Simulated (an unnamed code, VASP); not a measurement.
# Cross-check of Ge (amorphous Ge at 5.20 g/cm^3) between VASP and the unnamed code

One calculation is typed for both programs; each brings its own data sets. How far apart do they land? Of the first pair: The structure shown is the start of the unnamed-code relaxation below; VASP solves that cell, so the two are compared at the walk's first step.

Program: the unnamed code. Level of theory: plane waves, with VASP 6.6.1 beside it; PBE. Results are calculated unless marked as measured.

### 1. Set-up

The cell holds 72 atoms: 72 Ge. Its edges and angles: a = 11.863 Å, b = 11.863 Å, c = 11.863 Å, α = 90.0°, β = 90.0°, γ = 90.0°. As first built, before any earlier steps moved the atoms or strained the cell (in the runner's words): 72 atoms (72 Ge) placed at random at 5.2 g/cm^3, melted at 3500 K for 10 ps at fixed volume with the Tersoff potential (Tersoff, Phys. Rev. B 39, 5566 (1989)). Quenched from 3500 K to 300 K at 20 K/ps and fixed volume, annealed at 800 K for 20 ps, held 5 ps, then minimised at fixed cell.

### 2. The unnamed code: relaxation, PBE

The unnamed code runs on its default PAW (the set named soft_2) files.

The two programs are compared at the cell with which this relaxation starts, whose forces are those of its first step.

Contents of input.yaml:

```yaml
crystal:
  lattice:
    - [11.8625, 0.0, 0.0]
    - [0.0, 11.8625, 0.0]
    - [0.0, 0.0, 11.8625]
  atoms:
    - { symbol: Ge, position: [0.69147, 0.55047, 0.9377] }
    - { symbol: Ge, position: [0.10314, 0.82672, 0.81688] }
    - { symbol: Ge, position: [0.24886, 0.06507, 0.14699] }
    - { symbol: Ge, position: [0.36249, 0.8205, 0.47514] }
    - { symbol: Ge, position: [0.97795, 0.46001, 0.06928] }
    - { symbol: Ge, position: [0.47228, 0.05763, 0.69213] }
    - { symbol: Ge, position: [0.50175, 0.85965, 0.12875] }
    - { symbol: Ge, position: [0.39655, 0.4094, 0.88027] }
    - { symbol: Ge, position: [0.98198, 0.7814, 0.15316] }
    - { symbol: Ge, position: [0.37364, 0.60571, 0.09575] }
    - { symbol: Ge, position: [0.75153, 0.2155, 0.10849] }
    - { symbol: Ge, position: [0.57923, 0.69675, 0.83542] }
    - { symbol: Ge, position: [0.97179, 0.20102, 0.86812] }
    - { symbol: Ge, position: [0.92359, 0.96248, 0.26501] }
    - { symbol: Ge, position: [0.25343, 0.34311, 0.73055] }
    - { symbol: Ge, position: [0.90125, 0.60166, 0.71129] }
    - { symbol: Ge, position: [0.33024, 0.3853, 0.0813] }
    - { symbol: Ge, position: [0.27816, 0.14965, 0.44849] }
    - { symbol: Ge, position: [0.95566, 0.03925, 0.61844] }
    - { symbol: Ge, position: [0.8108, 0.0789, 0.78235] }
    - { symbol: Ge, position: [0.26038, 0.56064, 0.6842] }
    - { symbol: Ge, position: [0.89399, 0.58203, 0.91527] }
    - { symbol: Ge, position: [0.74776, 0.42599, 0.39576] }
    - { symbol: Ge, position: [0.4973, 0.08985, 0.90248] }
    - { symbol: Ge, position: [0.15442, 0.48388, 0.16639] }
    - { symbol: Ge, position: [0.60586, 0.38112, 0.85236] }
    - { symbol: Ge, position: [0.67348, 0.06274, 0.61279] }
    - { symbol: Ge, position: [0.26981, 0.51815, 0.46844] }
    - { symbol: Ge, position: [0.28129, 0.80777, 0.90695] }
    - { symbol: Ge, position: [0.05348, 0.1252, 0.21022] }
    - { symbol: Ge, position: [0.65519, 0.42664, 0.6588] }
    - { symbol: Ge, position: [0.29787, 0.98778, 0.57696] }
    - { symbol: Ge, position: [0.67366, 0.19579, 0.91505] }
    - { symbol: Ge, position: [0.9486, 0.25242, 0.06906] }
    - { symbol: Ge, position: [0.19037, 0.70219, 0.1861] }
    - { symbol: Ge, position: [0.91648, 0.89557, 0.46444] }
    - { symbol: Ge, position: [0.55102, 0.31482, 0.52649] }
    - { symbol: Ge, position: [0.60098, 0.59003, 0.40919] }
    - { symbol: Ge, position: [0.29591, 0.86723, 0.10203] }
    - { symbol: Ge, position: [0.39653, 0.12965, 0.28203] }
    - { symbol: Ge, position: [0.59587, 0.62026, 0.62206] }
    - { symbol: Ge, position: [0.65702, 0.36631, 0.20838] }
    - { symbol: Ge, position: [0.13683, 0.00101, 0.7101] }
    - { symbol: Ge, position: [0.21509, 0.7063, 0.39092] }
    - { symbol: Ge, position: [0.5833, 0.89445, 0.9443] }
    - { symbol: Ge, position: [0.94099, 0.53968, 0.40458] }
    - { symbol: Ge, position: [0.7796, 0.88808, 0.86202] }
    - { symbol: Ge, position: [0.45475, 0.3247, 0.23448] }
    - { symbol: Ge, position: [0.45139, 0.44641, 0.40242] }
    - { symbol: Ge, position: [0.37886, 0.61979, 0.87988] }
    - { symbol: Ge, position: [0.17783, 0.16494, 0.83544] }
    - { symbol: Ge, position: [0.94262, 0.78716, 0.94745] }
    - { symbol: Ge, position: [0.75107, 0.7508, 0.69662] }
    - { symbol: Ge, position: [0.09394, 0.22909, 0.38827] }
    - { symbol: Ge, position: [0.40935, 0.70836, 0.63644] }
    - { symbol: Ge, position: [0.55566, 0.99199, 0.27646] }
    - { symbol: Ge, position: [0.08659, 0.67753, 0.67737] }
    - { symbol: Ge, position: [0.43672, 0.86191, 0.78116] }
    - { symbol: Ge, position: [0.11478, 0.43103, 0.3612] }
    - { symbol: Ge, position: [0.02436, 0.33409, 0.70936] }
    - { symbol: Ge, position: [0.54209, 0.67275, 0.21046] }
    - { symbol: Ge, position: [0.74191, 0.08257, 0.26959] }
    - { symbol: Ge, position: [0.85983, 0.43204, 0.59459] }
    - { symbol: Ge, position: [0.69331, 0.55559, 0.13921] }
    - { symbol: Ge, position: [0.7182, 0.87539, 0.53133] }
    - { symbol: Ge, position: [0.31784, 0.17622, 0.98908] }
    - { symbol: Ge, position: [0.73171, 0.20286, 0.45216] }
    - { symbol: Ge, position: [0.38317, 0.23249, 0.60797] }
    - { symbol: Ge, position: [0.55888, 0.81546, 0.39752] }
    - { symbol: Ge, position: [0.88682, 0.59792, 0.20651] }
    - { symbol: Ge, position: [0.02921, 0.71984, 0.48301] }
    - { symbol: Ge, position: [0.94216, 0.22551, 0.52924] }
kpoints:
  mp_grid: { grid: [1, 1, 1] }
hamiltonian:
  xc: pbe
scf:
  occupations: { method: fermi_dirac, width: 0.025 }
output:
  forces: true
relax:
  f_tol: 0.04
  max_steps: 250
```

Started as:

```bash
$ dft run input.yaml --threads 4 --pin off --max-ram 8192MiB --backend cpu --events-out ev --progress --plain --runs-dir out
```

Numbers of over 12 decimals in the logs are rounded to 6 here.

Output:

```text
Engine: dft, aarch64-unknown-linux-gnu
Pseudopotentials: kind: paw
Pseudopotential: Ge, paw, valence charge 14, recommended cutoff 420 eV (normal), Ge.paw
Functional definition: PBE
  parameter kappa = 0.804
  parameter beta = 0.066725
  exchange = pbe_x(kappa = kappa, mu = beta*pi^2/3)
  correlation = pbe_c(beta = beta)
Crystal: 72 atoms, lattice volume = 1669.278 Å³
Basis set: ecut = 420 eV, 32531 PW (Γ), exchange–correlation on 160×160×160 points (8 copies of the dense FFT grid, shifted against one another)
Bands: 605, of which v1, the nominal top of the filled ones, is band 504 counted from 1 (503 counted from 0)
Symmetry: 1 space group operations
Space group: P1 (ITA 1), of the structure as read, at distance tolerance 1.2e-4 Å
k-points: 1
Non-local potential: Ge, projectors of the file, l = 0: 2, l = 1: 2, l = 2: 3, l = 3: 1
PAW form: soft (Blöchl's): semilocal exchange-correlation on the pseudo side does not see the compensation charge
PAW one-centre angular grid: Ge, 590 points (default); XC on 64 Gauss nodes
Initial density: superposition of atomic densities (neutral atoms: chi_scale 0, normalization atom), corrected by the library's trained network
Initial wavefunctions: pseudopotential atomic-orbital guess
Functional: x = pbe(κ = 0.804, μ = 0.219515), c = pbe(β = 0.066725)
SCF iter   1: F=—  HF=-309220.496478 eV  |F-HF|=—  |Δ(HF+E_count)|=         —  Δρ=3.69e-3  dr2=6.01e-1  ethr=1.77e-3  ⟨swp⟩=6.0  Hψ=2154  notcnv=0
preconditioner: auto → LDOS  [insulator: Δε(μ)=0.169 eV  Ē_g=22.183 eV  σ=0.025 eV  W_gap=0.93  n_scr=460 (ndim 8)  ℏωp=28.9 eV  f_vac=0.093  D(μ)=5.69/eV (n_scr^D=18)  ε∞_Penn≈2.7  β→1.0]
SCF iter   2: F=—  HF=-309220.437963 eV  |F-HF|=—  |Δ(HF+E_count)|=   5.85e-2  Δρ=2.33e-3  dr2=3.64e-1  ethr=5.96e-5  ⟨swp⟩=4.0  Hψ=1223  notcnv=0  defer=88
SCF iter   3: F=—  HF=-309220.364819 eV  |F-HF|=—  |Δ(HF+E_count)|=   7.31e-2  Δρ=4.65e-4  dr2=1.44e-2  ethr=3.61e-5  ⟨swp⟩=4.0  Hψ=1030  notcnv=0  defer=88
SCF iter   4: F=—  HF=-309220.362727 eV  |F-HF|=—  |Δ(HF+E_count)|=   2.09e-3  Δρ=1.42e-4  dr2=7.16e-4  ethr=1.43e-6  ⟨swp⟩=2.0  Hψ=780  notcnv=0  defer=88
SCF iter   5: F=—  HF=-309220.362728 eV  |F-HF|=—  |Δ(HF+E_count)|=   9.49e-7  Δρ=4.39e-5  dr2=5.92e-5  ethr=7.10e-8  ⟨swp⟩=2.0  Hψ=1006  notcnv=0  defer=88
SCF iter   6: F=-309220.362751 eV  HF=-309220.362751 eV  |F-HF|=6.89e-8  |Δ(HF+E_count)|=   2.35e-5  Δρ=1.52e-5  dr2=7.25e-6  ethr=3.97e-9  ⟨swp⟩=4.0  Hψ=1637  notcnv=0
SCF 1 converged in 6 iterations: F = -309220.362751 eV  dr2 = 7.25e-6
  greatest PAW one-centre occupation: 0.998 electrons in one spin orbital (limit 2), on the Ge atom at site 57 (counted from 0), in its partial waves of l = 2
relax step   1: F+E_penalty+E_count = -309220.36275121 eV  Δ(F+E_penalty+E_count) = +0.000e0 eV  max|allowed force component| = 9.553e-1 eV/Å  Δτ_max = 0.0000 Å  (6 SCF iters, dr2 threshold 4.00e-5 eV, accepted)
[...]
relax step   2: F+E_penalty+E_count = -309221.55788130 eV  Δ(F+E_penalty+E_count) = -1.195e0 eV  max|allowed force component| = 3.294e-1 eV/Å  Δτ_max = 0.1949 Å  (6 SCF iters, dr2 threshold 5.70e-5 eV, accepted)
[...]
relax step   3: F+E_penalty+E_count = -309222.15700248 eV  Δ(F+E_penalty+E_count) = -5.991e-1 eV  max|allowed force component| = 3.407e-1 eV/Å  Δτ_max = 0.2000 Å  (9 SCF iters, dr2 threshold 6.78e-6 eV, accepted)
[...]
atom  23  Ge    -0.00570147    -0.00011407    -0.00361246
  atom  24  Ge     0.01362094     0.00275277    -0.01533190
  atom  25  Ge    -0.00872887    -0.02019414    -0.01320575
  atom  26  Ge     0.00278332     0.00118970     0.00058185
  atom  27  Ge     0.00335695    -0.00890741    -0.00143511
  atom  28  Ge     0.01387312    -0.00481616    -0.01178830
  atom  29  Ge    -0.00222186     0.00273640    -0.00138929
  atom  30  Ge     0.01208406    -0.01109924    -0.00070794
  atom  31  Ge     0.00274280    -0.00056366     0.00578061
  atom  32  Ge     0.00130459    -0.00909722     0.00042286
  atom  33  Ge    -0.00189150     0.00159301    -0.00138358
  atom  34  Ge    -0.00464293     0.00874739    -0.00334106
  atom  35  Ge     0.00121607    -0.00706989    -0.00750188
  atom  36  Ge    -0.00620845     0.00675966     0.00128806
  atom  37  Ge    -0.00664190     0.00705659    -0.00320523
  atom  38  Ge    -0.01030671     0.00929932    -0.00985131
  atom  39  Ge    -0.01003151     0.00351213     0.00404123
  atom  40  Ge    -0.00073650     0.00277936    -0.00400974
  atom  41  Ge     0.00528863    -0.01481276    -0.01083491
  atom  42  Ge    -0.00785925     0.00046994     0.00694451
  atom  43  Ge    -0.00285871     0.00567755     0.00382036
  atom  44  Ge    -0.00525273    -0.00766334    -0.01111531
  atom  45  Ge     0.00501347    -0.00878633    -0.00107585
  atom  46  Ge    -0.00524909    -0.00400553    -0.01094536
[...]
atom  65  Ge    -0.00526408     0.00098890     0.00037708
  atom  66  Ge    -0.01975234     0.01247952     0.03346397
  atom  67  Ge     0.00056665     0.00865287     0.00708454
  atom  68  Ge     0.00106423     0.01408334     0.00150670
  atom  69  Ge     0.01485295    -0.00251175    -0.00181313
  atom  70  Ge    -0.00299582     0.00636033    -0.03069685
  atom  71  Ge     0.01126948     0.00929164    -0.00587815
  atom  72  Ge     0.01465769    -0.01383010    -0.02012237
  max |Σ_I F_I| component: 1.31e-5 eV/Å
--- Relaxed structure (17 steps of the walk, 17 accepted, 0 SCFs on fresh bases) ---
  F+E_penalty+E_count = -309222.96490661 eV   max|allowed force component| = 3.980e-2 eV/Å
  atoms:
    - { symbol: Ge, position: [0.695899, 0.538683, 0.960220] }
    - { symbol: Ge, position: [0.093819, 0.824403, 0.806417] }
    - { symbol: Ge, position: [0.253136, 0.075248, 0.147702] }
    - { symbol: Ge, position: [0.372089, 0.806032, 0.491065] }
    - { symbol: Ge, position: [0.989360, 0.468468, 0.054141] }
    - { symbol: Ge, position: [0.478772, 0.086115, 0.691449] }
    - { symbol: Ge, position: [0.506062, 0.849643, 0.120790] }
    - { symbol: Ge, position: [0.379018, 0.432879, 0.884730] }
    - { symbol: Ge, position: [0.975719, 0.792059, 0.146163] }
    - { symbol: Ge, position: [0.333235, 0.593306, 0.147277] }
    - { symbol: Ge, position: [0.745560, 0.224804, 0.105281] }
    - { symbol: Ge, position: [0.561926, 0.674801, 0.878470] }
    - { symbol: Ge, position: [0.965762, 0.208341, 0.852784] }
    - { symbol: Ge, position: [0.922161, 0.971514, 0.256217] }
    - { symbol: Ge, position: [0.254267, 0.345474, 0.736334] }
    - { symbol: Ge, position: [0.888771, 0.606205, 0.696836] }
    - { symbol: Ge, position: [0.351152, 0.351476, 0.069941] }
    - { symbol: Ge, position: [0.279774, 0.146213, 0.455212] }
    - { symbol: Ge, position: [0.971103, 0.017887, 0.606409] }
    - { symbol: Ge, position: [0.830922, 0.063969, 0.763004] }
    - { symbol: Ge, position: [0.237204, 0.540037, 0.652904] }
    - { symbol: Ge, position: [0.891723, 0.578153, 0.900496] }
    - { symbol: Ge, position: [0.776844, 0.449698, 0.422261] }
    - { symbol: Ge, position: [0.495921, 0.073690, 0.908381] }
[...]
- { symbol: Ge, position: [0.723766, 0.880772, 0.520405] }
    - { symbol: Ge, position: [0.319835, 0.162540, 0.977480] }
    - { symbol: Ge, position: [0.740087, 0.204101, 0.453638] }
    - { symbol: Ge, position: [0.383097, 0.256284, 0.597593] }
    - { symbol: Ge, position: [0.558784, 0.818803, 0.399223] }
    - { symbol: Ge, position: [0.893068, 0.604239, 0.190542] }
    - { symbol: Ge, position: [0.031909, 0.715089, 0.468442] }
    - { symbol: Ge, position: [0.948472, 0.206690, 0.530042] }
```

Run time: 6.4 min. Hardware: 4 threads of Arm Neoverse V1, shared host; peak memory 2.6 GiB.

Reading the cycles: dr2 is the Hartree energy of the density residual (eV), the measure of convergence; HF is the Harris–Foulkes estimate of the energy, which meets the free energy F at convergence.

### 3. VASP: single point, PBE, start cell, pair 1

The same cell, functional, mesh and smearing now go to VASP, with its own data sets.

Lines of VASP's logs that name or quote its potential files are left out.

Contents of INCAR:

```
SYSTEM = Ge
PREC = Accurate
ENCUT = 410
EDIFF = 1E-06
NELM = 120
ISMEAR = -1
SIGMA = 0.025
LREAL = Auto
ALGO = Normal
GGA = PE
NBANDS = 584
LORBIT = 11
LWAVE = .FALSE.
LCHARG = .FALSE.
ISIF = 2
LASPH = .TRUE.
GGA_COMPAT = .FALSE.
EFERMI = MIDGAP
NCORE = 2
```

Contents of POSCAR:

```
Ge
1.0
   11.8625000000      0.0000000000      0.0000000000
    0.0000000000     11.8625000000      0.0000000000
    0.0000000000      0.0000000000     11.8625000000
Ge
72
Direct
    0.6914731296      0.5504741834      0.9377028451
    0.1031401475      0.8267228662      0.8168767123
    0.2488598525      0.0650706006      0.1469926238
    0.3624868282      0.8205015806      0.4751359326
    0.9779473130      0.4600126449      0.0692771338
    0.4722781876      0.0576269758      0.6921306639
    0.5017492097      0.8596501581      0.1287502634
    0.3965521602      0.4093993678      0.8802697576
    0.9819768177      0.7814035827      0.1531633298
    0.3736396207      0.6057070601      0.0957471022
    0.7515279241      0.2155026344      0.1084931507
    0.5792286617      0.6967502634      0.8354225501
    0.9717934668      0.2010200211      0.8681222339
    0.9235911486      0.9624783983      0.2650115911
    0.2534288725      0.3431064278      0.7305458377
    0.9012518440      0.6016606955      0.7112918862
    0.3302423604      0.3852982086      0.0812982086
    0.2781622761      0.1496480506      0.4484889357
    0.9556585880      0.0392497366      0.6184362487
    0.8107987355      0.0789041096      0.7823477345
    0.2603835616      0.5606406744      0.6841981033
    0.8939936776      0.5820273973      0.9152708114
    0.7477597471      0.4259894626      0.3957597471
    0.4972982086      0.0898461538      0.9024826133
    0.1544193888      0.4838777661      0.1663898841
    0.6058587987      0.3811169652      0.8523582719
    0.6734836670      0.0627439410      0.6127881981
    0.2698082192      0.5181538462      0.4684425711
    0.2812897787      0.8077723920      0.9069504742
    0.0534794521      0.1252012645      0.2102170706
    0.6551907271      0.4266385669      0.6587987355
    0.2978714436      0.9877766070      0.5769610116
    0.6736606955      0.1957934668      0.9150516333
    0.9486027397      0.2524172813      0.0690579557
    0.1903730242      0.7021875659      0.1860990516
    0.9164762908      0.8955700738      0.4644383562
    0.5510221286      0.3148240253      0.5264910432
    0.6009778714      0.5900273973      0.4091886196
    0.2959072708      0.8672286617      0.1020273973
    0.3965268704      0.1296522655      0.2820316122
    0.5958693361      0.6202571128      0.6220611170
    0.6570200211      0.3663140148      0.2083793467
    0.1368261328      0.0010115911      0.7101032666
    0.2150895680      0.7063013699      0.3909209694
    0.5833003161      0.8944488936      0.9443034773
    0.9409905163      0.5396838778      0.4045774499
    0.7795995785      0.8880758693      0.8620189673
    0.4547523709      0.3247038988      0.2344783983
    0.4513888303      0.4464067439      0.4024193888
    0.3788577450      0.6197934668      0.8798819810
    0.1778292940      0.1649399368      0.8354394099
    0.9426174921      0.7871612223      0.9474478398
    0.7510727081      0.7508029505      0.6966238145
    0.0939430980      0.2290916754      0.3882739726
    0.4093487882      0.7083582719      0.6364425711
    0.5556585880      0.9919915701      0.2764594310
    0.0865922023      0.6775300316      0.6773698630
    0.4367207587      0.8619093783      0.7811591149
    0.1147818757      0.4310305585      0.3611970495
    0.0243624868      0.3340864067      0.7093614331
    0.5420864067      0.6727502634      0.2104615385
    0.7419093783      0.0825711275      0.2695890411
    0.8598271865      0.4320421496      0.5945879874
    0.6933108535      0.5555911486      0.1392118019
    0.7181959958      0.8753888303      0.5313298209
    0.3178419389      0.1762191781      0.9890832455
    0.7317091675      0.2028577450      0.4521559536
    0.3831738672      0.2324889357      0.6079662803
    0.5588788198      0.8154604847      0.3975216017
    0.8868198103      0.5979178082      0.2065079031
    0.0292096944      0.7198398314      0.4830094837
    0.9421622761      0.2255089568      0.5292391992
```

Contents of KPOINTS:

```
Automatic mesh
0
Gamma
1 1 1
0 0 0
```

Potentials, in the order of the species: Ge_d (PBE family, release 64).

Started as:

```bash
$ mpirun -np 8 vasp_gam
```

Output:

```text
[banner, memory and clock lines left out]
running    8 mpi-ranks, on    1 nodes
[...]
LDA part: xc-table for (Slater+PW92), standard interpolation
 POSCAR, INCAR and KPOINTS ok, starting setup
[...]
entering main loop
       N       E                     dE             d eps       ncg     rms          rms(c)
DAV:   1     0.193968081750E+05    0.19397E+05   -0.36015E+05  1208   0.487E+03
DAV:   2     0.460636464503E+04   -0.14790E+05   -0.14195E+05  1168   0.111E+03
DAV:   3     0.615318402369E+03   -0.39910E+04   -0.38363E+04  1168   0.306E+02
DAV:   4    -0.220482549253E+03   -0.83580E+03   -0.76760E+03  1320   0.132E+02
[...]
DAV:  18    -0.306819415196E+03   -0.57887E-05   -0.58284E-05  1360   0.330E-02    0.281E-03
DAV:  19    -0.306819418040E+03   -0.28443E-05   -0.30901E-05  1080   0.231E-02    0.264E-03
DAV:  20    -0.306819418255E+03   -0.21461E-06   -0.51164E-06   968   0.182E-02
   1 F= -.30681942E+03 E0= -.30680705E+03  d E =-.247374E-01
```

From OUTCAR (step 3):

```text
 POSITION                                       TOTAL-FORCE (eV/Angst)
 -----------------------------------------------------------------------------------
      8.20260      6.53000     11.12350        -0.161872      0.036991     -0.260042
      1.22350      9.80700      9.69020        -0.525407      0.107114     -0.128640
      2.95210      0.77190      1.74370        -0.307548      0.011241      0.030361
      4.30000      9.73320      5.63630         0.256746      0.133026     -0.263332
     11.60090      5.45690      0.82180        -0.379158      0.202793     -0.077959
      5.60240      0.68360      8.21040         0.168954      0.332063      0.170826
      5.95200     10.19760      1.52730         0.198867     -0.190151     -0.089968
      4.70410      4.85650     10.44220        -0.289001     -0.339090      0.374318
     11.64870      9.26940      1.81690         0.007187     -0.006272      0.250753
      4.43230      7.18520      1.13580         0.212873     -0.378627      0.407843
      8.91500      2.55640      1.28700        -0.344166      0.169152     -0.015480
      6.87110      8.26520      9.91020         0.088387     -0.458286      0.514771
     11.52790      2.38460     10.29810         0.476624     -0.067084     -0.048324
     10.95610     11.41740      3.14370        -0.090585      0.347832     -0.069431
[...]
-----------------------------------------------------------------------------------
    total drift:                                0.021706     -0.031723     -0.005434

  FREE ENERGIE OF THE ION-ELECTRON SYSTEM (eV)
  ---------------------------------------------------
  free  energy   TOTEN  =      -306.8194182550 eV

  energy  without entropy=     -306.7946808912  energy(sigma->0) =     -306.80704957
```

The run ends at a pressure of 2.78 GPa, with forces up to 1.2 eV/Å.

### 4. Comparison

Known differences besides the potentials themselves: the cutoff is 420 eV in the unnamed code and 410 eV in VASP (PREC = Accurate, projectors in real space). Total energies have different zeros and are not compared.

Forces on 9 of the 72 atoms, those with the largest forces and the largest differences (eV/Å; atoms numbered as in POSCAR):

| atom | unnamed code x, y, z | VASP x, y, z |
| --- | --- | --- |
| Ge10 | 0.208, -0.380, 0.408 | 0.213, -0.379, 0.408 |
| Ge12 | 0.085, -0.453, 0.506 | 0.088, -0.458, 0.515 |
| Ge22 | 0.252, -0.144, -0.273 | 0.249, -0.145, -0.279 |
| Ge24 | -0.578, -0.300, 0.251 | -0.575, -0.299, 0.251 |
| Ge25 | 0.955, 0.160, -0.665 | 0.953, 0.157, -0.664 |
| Ge35 | 0.017, 0.415, -0.157 | 0.015, 0.417, -0.150 |
| Ge37 | 0.414, -0.260, -0.513 | 0.408, -0.259, -0.511 |
| Ge61 | -0.824, -0.021, 0.369 | -0.820, -0.020, 0.366 |
| Ge68 | -0.533, 0.401, 0.109 | -0.534, 0.403, 0.106 |

The forces differ by 2.7 meV/Å r.m.s., which is 1.0 % of the r.m.s. force of 0.263 eV/Å (both taken over all components).

(Part 1 of 2 ends here.)

[Lines on the potential files, build, host, timing and source positions are cut from VASP's logs without a mark.]

[Logs are printed without paths, hosts, clocks, repeated set-up lines and the standing remarks that a program may print on its own settings, such as how far it seeks lower states.]

[Hosts, paths, dates, database ids (printed as entryN), source tags and the programs' standing remarks are cut or masked in the printed files.]

[VASP runs that did not converge can be left out without a line of their own.]
